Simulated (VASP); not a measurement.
# YCl (R-3m) in VASP: a series of runs, part 2 of 2

VASP 6.6.1. The steps go on from the part before.

## (3) Electric field gradients, PBEsol (equal xx and yy strain of +1 %)

INCAR reads:

```
PREC = Accurate
ENCUT = 520
EDIFF = 1E-8
ISMEAR = -1
SIGMA = 0.02
LREAL = F
LASPH = T
NELM = 100
ALGO = Normal
ISIF = 2
LWAVE = F
LCHARG = F
GGA = PS
LEFG = T
NBANDS = 26
```

KPOINTS reads:

```
regular mesh
0
Gamma
  8 8 8
```

POSCAR reads:

```
YCl
1.0
    1.8949121292      1.0940280279      9.1750000000
   -1.8949121292      1.0940280279      9.1750000000
    0.0000000000     -2.1880560557      9.1750000000
Y Cl
2 2
Direct
    0.2168300000      0.2168300000      0.2168300000
    0.7831700000      0.7831700000      0.7831700000
    0.3883000000      0.3883000000      0.3883000000
    0.6117000000      0.6117000000      0.6117000000
```

Potentials or basis: VASP PAW PBE potentials, release 64 (Y_sv, Cl).

Run with:

```sh
$ cat potpaw_PBE.64/Y_sv/POTCAR potpaw_PBE.64/Cl/POTCAR > POTCAR
$ mpirun -np 1 vasp_std > vasp.out
```

OUTCAR:

```text
PREC = Accurate
   ENCUT = 520
   EDIFF = 1E-8
   ISMEAR = -1
   LREAL = F
   LASPH = T
   NELM = 100
   ISIF = 2
   GGA = PS

 ion  position               nearest neighbor table
   1  0.217  0.217  0.217-   4 2.77   4 2.77   4 2.77   2 3.52   2 3.52   2 3.52
   2  0.783  0.783  0.783-   3 2.77   3 2.77   3 2.77   1 3.52   1 3.52   1 3.52
   3  0.388  0.388  0.388-   2 2.77   2 2.77   2 2.77
   4  0.612  0.612  0.612-   1 2.77   1 2.77   1 2.77

  LATTYP: Found a trigonal (rhomboedric) cell.
 ALAT       =     9.4322963431
 COS(alpha) =     0.9192814646

  Lattice vectors:

 A1 = (   1.8949121292,   1.0940280279,   9.1750000000)
 A2 = (  -1.8949121292,   1.0940280279,   9.1750000000)
 A3 = (   0.0000000000,  -2.1880560557,   9.1750000000)

Analysis of symmetry for initial positions (statically):
=====================================================================
 Subroutine PRICEL returns:
 Original cell was already a primitive cell.

 Routine SETGRP: Setting up the symmetry group for a
 trigonal (rhombohedral) supercell.

 Subroutine GETGRP returns: Found 12 space group operations
 (whereof 12 operations were pure point group operations)
 out of a pool of 12 trial point group operations.

The static configuration has the point symmetry D_3d.

Analysis of symmetry for dynamics (positions and initial velocities):
=====================================================================
 Subroutine PRICEL returns:
 Original cell was already a primitive cell.

 Routine SETGRP: Setting up the symmetry group for a
 trigonal (rhombohedral) supercell.

 Subroutine GETGRP returns: Found 12 space group operations
 (whereof 12 operations were pure point group operations)
 out of a pool of 12 trial point group operations.

The dynamic configuration has the point symmetry D_3d.

 Subroutine INISYM returns: Found 12 space group operations
 (whereof 12 operations are pure point group operations),
 and found     1 'primitive' translations

----------------------------------------------------------------------------------------

                                     Primitive cell

  volume of cell :     114.1234

  direct lattice vectors                    reciprocal lattice vectors
     1.894912129  1.094028028  9.175000000     0.263864478  0.152342227  0.036330609
    -1.894912129  1.094028028  9.175000000    -0.263864478  0.152342227  0.036330609
     0.000000000 -2.188056056  9.175000000     0.000000000 -0.304684455  0.036330609

  length of vectors
     9.432296343  9.432296343  9.432296343     0.306842843  0.306842843  0.306842843

  position of ions in fractional coordinates (direct lattice)
     0.216830000  0.216830000  0.216830000
     0.783170000  0.783170000  0.783170000
     0.388300000  0.388300000  0.388300000
     0.611700000  0.611700000  0.611700000

  ion indices of the primitive-cell ions
   primitive index   ion index
                 1           1
                 2           2
                 3           3
                 4           4

----------------------------------------------------------------------------------------

[... 79 lines left out ...]
   PSTRESS=    0.0 pullay stress
   NELECT =      36.0000    total number of electrons
   NUPDOWN=      -1.0000    fix difference up-down
   EMIN   =  10.00;   EMAX   =-10.00  energy-range for DOS
   EFERMI =   0.00;   METHOD = LEGACY
   ISMEAR =    -1;   SIGMA  =   0.02  broadening in eV -4-tet -1-fermi 0-gaus
   EFERMI_NEDOS =   21; number of points for ismear=-14 and -15
   IALGO  =     38    algorithm
   IMIX   =      4    mixing-type and parameters
     AMIX     =   0.40;   BMIX     =  1.00
     AMIX_MAG =   1.60;   BMIX_MAG =  1.00
  volume/ion in A,a.u.               =      28.53       192.54
  Fermi-wavevector in a.u.,A,eV,Ry     =   1.114425  2.105957 16.897651  1.241942
  Thomas-Fermi vector in A             =   2.251019
   LORBIT       =      0    0 simple, 1 ext, 2 COOP (PROOUT), +10 PAW based schemes
   GGA     = PS    functional components
   LHFCALC =     F    Hartree Fock is set to
   AEXX    =    0.0000 exact exchange contribution
   IVDW    =     0    specifies the selected vdW correction
   LEPSILON=     F    determine dielectric tensor
   LRPA    =     F    only Hartree local field effects (RPA)
 non-spin polarized calculation
  energy-cutoff  :      520.00
  volume of cell :      114.12
 maximum number of plane-waves:      3094
   NGX = 35   NGY = 35   NGZ = 35

 number of electron      35.9999998 magnetization

 Free energy of the ion-electron system (eV)
  ---------------------------------------------------
  ext. energy  EPLUGINS =         0.00000000
  ---------------------------------------------------
  free energy    TOTEN  =       -23.48490793 eV

  energy without entropy =      -23.46306156  energy(sigma->0) =      -23.47398475

 E-fermi :   3.0774     XC(G=0):  -9.0579

 val. band max:        3.0762728123   @ k =   0.5000   0.5000   0.2500
 cond. band min:       3.0785793933   @ k =   0.5000   0.2500  -0.0000
 fundamental gap:      0.0023065810
 Fermi energy:         3.0774062035

 k-point     1 :       0.0000    0.0000    0.0000
  band No.  band energies     occupation
      1     -39.7242      2.00000
      2     -39.6859      2.00000
      3     -19.9193      2.00000
      4     -19.6392      2.00000
      5     -19.6218      2.00000
      6     -19.6218      2.00000
[... 685 lines left out ...]
     25       6.5846      0.00000
     26       6.6827      0.00000

 [... further k-points ...]
[... 5 lines left out ...]
  --------------------------------------------------------------------------------------
  -------------------------------------------------------------------------------------
  Total       -1.7050428     -1.7050428      0.1170556      0.0000000      0.0000000      0.0000000
  in kB      -23.9370714    -23.9370714      1.6433417      0.0000000      0.0000000      0.0000000
  external PRESSURE =     -15.4102670 kB  Pullay stress =       0.0000000 kB

 VOLUME and BASIS-vectors are now :
 -----------------------------------------------------------------------------
  energy-cutoff  :      520.00
  volume of cell :      114.12
      direct lattice vectors                 reciprocal lattice vectors
     1.894912129  1.094028028  9.175000000     0.263864478  0.152342227  0.036330609
    -1.894912129  1.094028028  9.175000000    -0.263864478  0.152342227  0.036330609
     0.000000000 -2.188056056  9.175000000     0.000000000 -0.304684455  0.036330609

 POSITION                                       TOTAL-FORCE (eV/Angst)
 -----------------------------------------------------------------------------------
      0.00000      0.00000      5.96825         0.000000      0.000000      0.216833
      0.00000      0.00000     21.55675         0.000000     -0.000000     -0.216833
      0.00000      0.00000     10.68796         0.000000      0.000000      0.120518
      0.00000      0.00000     16.83704         0.000000     -0.000000     -0.120518
 -----------------------------------------------------------------------------------
    total drift:                               -0.000000     -0.000000     -0.000000

  FREE ENERGIE OF THE ION-ELECTRON SYSTEM (eV)
  ---------------------------------------------------
  free  energy   TOTEN  =       -23.4849079324 eV

  energy  without entropy=      -23.4630615599  energy(sigma->0) =      -23.47398475

 Electric field gradients (V/A^2)
---------------------------------------------------------------------
 ion       V_xx      V_yy      V_zz      V_xy      V_xz      V_yz
---------------------------------------------------------------------
   1      15.072    15.072   -30.144    -0.000    -0.000    -0.000
   2      15.072    15.072   -30.144    -0.000     0.000    -0.000
   3       2.798     2.798    -5.597     0.000    -0.000    -0.000
   4       2.798     2.798    -5.597    -0.000    -0.000    -0.000
---------------------------------------------------------------------

 Electric field gradients after diagonalization (V/A^2)
 (convention: |V_zz| > |V_xx| > |V_yy|)
----------------------------------------------------------------------
 ion       V_xx      V_yy      V_zz     asymmetry (V_yy - V_xx)/ V_zz
----------------------------------------------------------------------
   1      15.072    15.072   -30.144       0.000
   2      15.072    15.072   -30.144       0.000
   3       2.798     2.798    -5.597       0.000
   4       2.798     2.798    -5.597       0.000
----------------------------------------------------------------------

           NMR quadrupolar parameters

 Cq : quadrupolar parameter    Cq=e*Q*V_zz/h
 eta: asymmetry parameters     (V_yy - V_xx)/ V_zz
 Q  : nuclear electric quadrupole moment in mb (millibarn)
----------------------------------------------------------------------
 ion       Cq(MHz)       eta       Q (mb)
----------------------------------------------------------------------
   1      -0.073       0.000       1.000
   2      -0.073       0.000       1.000
   3      -0.014       0.000       1.000
   4      -0.014       0.000       1.000
----------------------------------------------------------------------
```

Wall time 23 min (1 thread of Intel Xeon 8259CL, shared host); peak memory 0.82 GiB.

Results:

* Free energy: -23.4849 eV
* Pressure: -1.5 GPa
* Largest force: 0.217 eV/Å
* Band gap on the k mesh: zero (bands 18 and 19 overlap by 0.16 eV)
* Largest electric field gradient by atom: Y -30.1; Cl -5.6 V/Å²

Forces in eV/Å, atoms in the order of the input:
```
Y    0.000  0.000  0.217
Y    0.000  0.000 -0.217
Cl   0.000  0.000  0.121
Cl   0.000  0.000 -0.121
```

Electric field gradients, principal values (V/Å²):
```tsv
atom	least	middle	greatest (by size)
1 Y	15.072	15.072	-30.144
2 Y	15.072	15.072	-30.144
3 Cl	2.798	2.798	-5.597
4 Cl	2.798	2.798	-5.597
```

Caveat: the cell differs from its parent crystal (equal xx and yy strain of +1 %); without QUAD_EFG the Cq values of the log hold for a quadrupole moment of 1 mb, not for the nuclei; the PAW data sets were made with another functional, which shifts forces and pressure a little.

## (4) Electric field gradients, PBEsol (27.69 Å³/atom)

This run uses another cell than the first one, of 27.69 Å³/atom.

INCAR reads:

```
SYSTEM = YCl
ALGO = Normal
EDIFF = 1E-8
ENCUT = 520
GGA = PS
ISIF = 2
ISMEAR = -1
LASPH = .TRUE.
LCHARG = .FALSE.
LEFG = .TRUE.
LREAL = .FALSE.
LWAVE = .FALSE.
NBANDS = 26
NELM = 60
PREC = Accurate
SIGMA = 0.02
```

KPOINTS reads:

```
k-points
0
G
  8 8 8
  0 0 0
```

POSCAR reads:

```
YCl
1.0
    1.8698758249      1.0795733108      9.1443141521
   -1.8698758249      1.0795733108      9.1443141521
    0.0000000000     -2.1591466216      9.1443141521
Y Cl
2 2
Direct
    0.2168300000      0.2168300000      0.2168300000
    0.7831700000      0.7831700000      0.7831700000
    0.3883000000      0.3883000000      0.3883000000
    0.6117000000      0.6117000000      0.6117000000
```

Potentials or basis: VASP PAW PBE potentials, release 64 (Y_sv, Cl).

Run with:

```sh
$ cat potpaw_PBE.64/Y_sv/POTCAR potpaw_PBE.64/Cl/POTCAR > POTCAR
$ mpirun -np 1 vasp_std > vasp.out
```

OUTCAR:

```text
SYSTEM = YCl
   EDIFF = 1E-8
   ENCUT = 520
   GGA = PS
   ISIF = 2
   ISMEAR = -1
   LASPH = .TRUE.
   LREAL = .FALSE.
   NELM = 60
   PREC = Accurate

 ion  position               nearest neighbor table
   1  0.217  0.217  0.217-   4 2.74   4 2.74   4 2.74   2 3.50   2 3.50   2 3.50
   2  0.783  0.783  0.783-   3 2.74   3 2.74   3 2.74   1 3.50   1 3.50   1 3.50
   3  0.388  0.388  0.388-   2 2.74   2 2.74   2 2.74
   4  0.612  0.612  0.612-   1 2.74   1 2.74   1 2.74

  LATTYP: Found a trigonal (rhomboedric) cell.
 ALAT       =     9.3957647611
 COS(alpha) =     0.9207879488

  Lattice vectors:

 A1 = (   1.8698758249,   1.0795733108,   9.1443141521)
[... 923 lines left out ...]
---------------------------------------------------------------------
   1      16.412    16.412   -32.824    -0.000    -0.000     0.000
   2      16.412    16.412   -32.824    -0.000    -0.000     0.000
   3       3.131     3.131    -6.261     0.000    -0.000     0.000
   4       3.131     3.131    -6.261    -0.000    -0.000     0.000
---------------------------------------------------------------------

 Electric field gradients after diagonalization (V/A^2)
 (convention: |V_zz| > |V_xx| > |V_yy|)
----------------------------------------------------------------------
 ion       V_xx      V_yy      V_zz     asymmetry (V_yy - V_xx)/ V_zz
----------------------------------------------------------------------
   1      16.412    16.412   -32.824       0.000
   2      16.412    16.412   -32.824       0.000
   3       3.131     3.131    -6.261       0.000
   4       3.131     3.131    -6.261       0.000
----------------------------------------------------------------------

           NMR quadrupolar parameters

 Cq : quadrupolar parameter    Cq=e*Q*V_zz/h
 eta: asymmetry parameters     (V_yy - V_xx)/ V_zz
 Q  : nuclear electric quadrupole moment in mb (millibarn)
----------------------------------------------------------------------
 ion       Cq(MHz)       eta       Q (mb)
----------------------------------------------------------------------
   1      -0.079       0.000       1.000
   2      -0.079       0.000       1.000
   3      -0.015       0.000       1.000
   4      -0.015       0.000       1.000
----------------------------------------------------------------------
```

OSZICAR:

```text
N       E                     dE             d eps       ncg     rms          rms(c)
DAV:   1     0.214605401759E+03    0.21461E+03   -0.17628E+04  3396   0.129E+03
DAV:   2    -0.396046613698E+01   -0.21857E+03   -0.21128E+03  4072   0.297E+02
DAV:   3    -0.233108658162E+02   -0.19350E+02   -0.19168E+02  5456   0.676E+01
DAV:   4    -0.244855840087E+02   -0.11747E+01   -0.11692E+01  5226   0.150E+01
DAV:   5    -0.245110333381E+02   -0.25449E-01   -0.25435E-01  5026   0.206E+00    0.420E+01
DAV:   6    -0.236792851109E+02    0.83175E+00   -0.13688E+00  4028   0.604E+00    0.271E+01
DAV:   7    -0.235612455775E+02    0.11804E+00   -0.20059E+00  3774   0.658E+00    0.336E+00
DAV:   8    -0.235142185332E+02    0.47027E-01   -0.39672E-01  3706   0.327E+00    0.109E+00
DAV:   9    -0.235152691822E+02   -0.10506E-02   -0.18556E-02  4792   0.754E-01    0.530E-01
DAV:  10    -0.235153496208E+02   -0.80439E-04   -0.14435E-03  4910   0.234E-01    0.156E-01
DAV:  11    -0.235154573785E+02   -0.10776E-03   -0.46331E-04  4654   0.136E-01    0.746E-02
DAV:  12    -0.235154744159E+02   -0.17037E-04   -0.77088E-05  5050   0.455E-02    0.221E-02
DAV:  13    -0.235154883613E+02   -0.13945E-04   -0.20398E-05  4496   0.219E-02    0.148E-02
DAV:  14    -0.235154890645E+02   -0.70327E-06   -0.21881E-06  4392   0.776E-03    0.387E-03
DAV:  15    -0.235154895308E+02   -0.46627E-06   -0.10790E-06  4040   0.514E-03    0.202E-03
DAV:  16    -0.235154895779E+02   -0.47135E-07   -0.56475E-08  4064   0.124E-03    0.107E-03
DAV:  17    -0.235154895982E+02   -0.20252E-07   -0.17234E-08  3612   0.656E-04    0.349E-04
DAV:  18    -0.235154896004E+02   -0.22351E-08   -0.14753E-09  2512   0.211E-04
   1 F= -.23515490E+02 E0= -.23505831E+02  d E =-.193165E-01
```

Run time: 18 min. Hardware: 1 thread of Intel Xeon Platinum 8259CL at 2.50GHz (Skylake/Cascade Lake), shared host; peak memory 0.81 GiB.

What came out:

```yaml
Free_energy: -23.5155 eV
Pressure: -0.3 GPa
Largest_force: 0.080 eV/Å
Band_gap_on_the_k_mesh: zero (bands 18 and 19 overlap by 0.14 eV)
Largest_electric_field_gradient_by_atom: Y -32.8; Cl -6.3 V/Å²
```

Forces on the atoms (eV/Å):
```
Y    0.000  0.000  0.080
Y    0.000  0.000 -0.080
Cl   0.000  0.000 -0.073
Cl   0.000  0.000  0.073
```

Levels at points of the mesh, in eV from the Fermi level:
| k point | band 15 | band 16 | band 17 | band 18 | band 19 | band 20 | band 21 | band 22 |
| --- | --- | --- | --- | --- | --- | --- | --- | --- |
| (0.00, 0.00, 0.00) | -4.15 | -4.15 | -2.04 | 0.07 | 1.75 | 1.75 | 2.02 | 2.32 |
| (0.50, 0.00, 0.00) | -4.58 | -4.43 | -0.51 | -0.24 | -0.02 | 1.09 | 2.52 | 4.04 |
| (0.50, 0.50, 0.00) | -4.61 | -4.40 | -0.64 | -0.12 | -0.07 | 1.21 | 2.47 | 4.50 |
| (0.50, 0.50, 0.50) | -4.18 | -4.18 | -1.64 | -0.24 | 1.72 | 1.72 | 1.91 | 2.38 |

Electric field gradients, principal values (V/Å²):
| atom | least | middle | greatest (by size) |
| --- | --- | --- | --- |
| 1 Y | 16.412 | 16.412 | -32.824 |
| 2 Y | 16.412 | 16.412 | -32.824 |
| 3 Cl | 3.131 | 3.131 | -6.261 |
| 4 Cl | 3.131 | 3.131 | -6.261 |

Caveat: without QUAD_EFG the Cq values of the log hold for a quadrupole moment of 1 mb, not for the nuclei; the PAW data sets were made with another functional, which shifts forces and pressure a little.

## (5) Overview

```tsv
cell	gap on the mesh (eV)	pressure (GPa)	largest force (eV/Å)
a = 9.417 Å, angles 22.5°, 4 atoms	none	1.1	0.26
a = 9.432 Å, angles 23.2°, 4 atoms	none	-1.5	0.22
a = 9.396 Å, angles 23.0°, 4 atoms	none	-0.3	0.08
```

Alike in all rows: task electric field gradients; level PBEsol; potentials or basis VASP PAW PBE potentials, release 64 (Y_sv, Cl); no spin polarisation; k mesh 8 × 8 × 8; cutoff (eV) 520; smearing fermi-dirac 0.02 eV.

Caveats: the PAW data sets were made with another functional, which shifts forces and pressure a little.

Absolute energies hang on the potentials; compare differences alone.
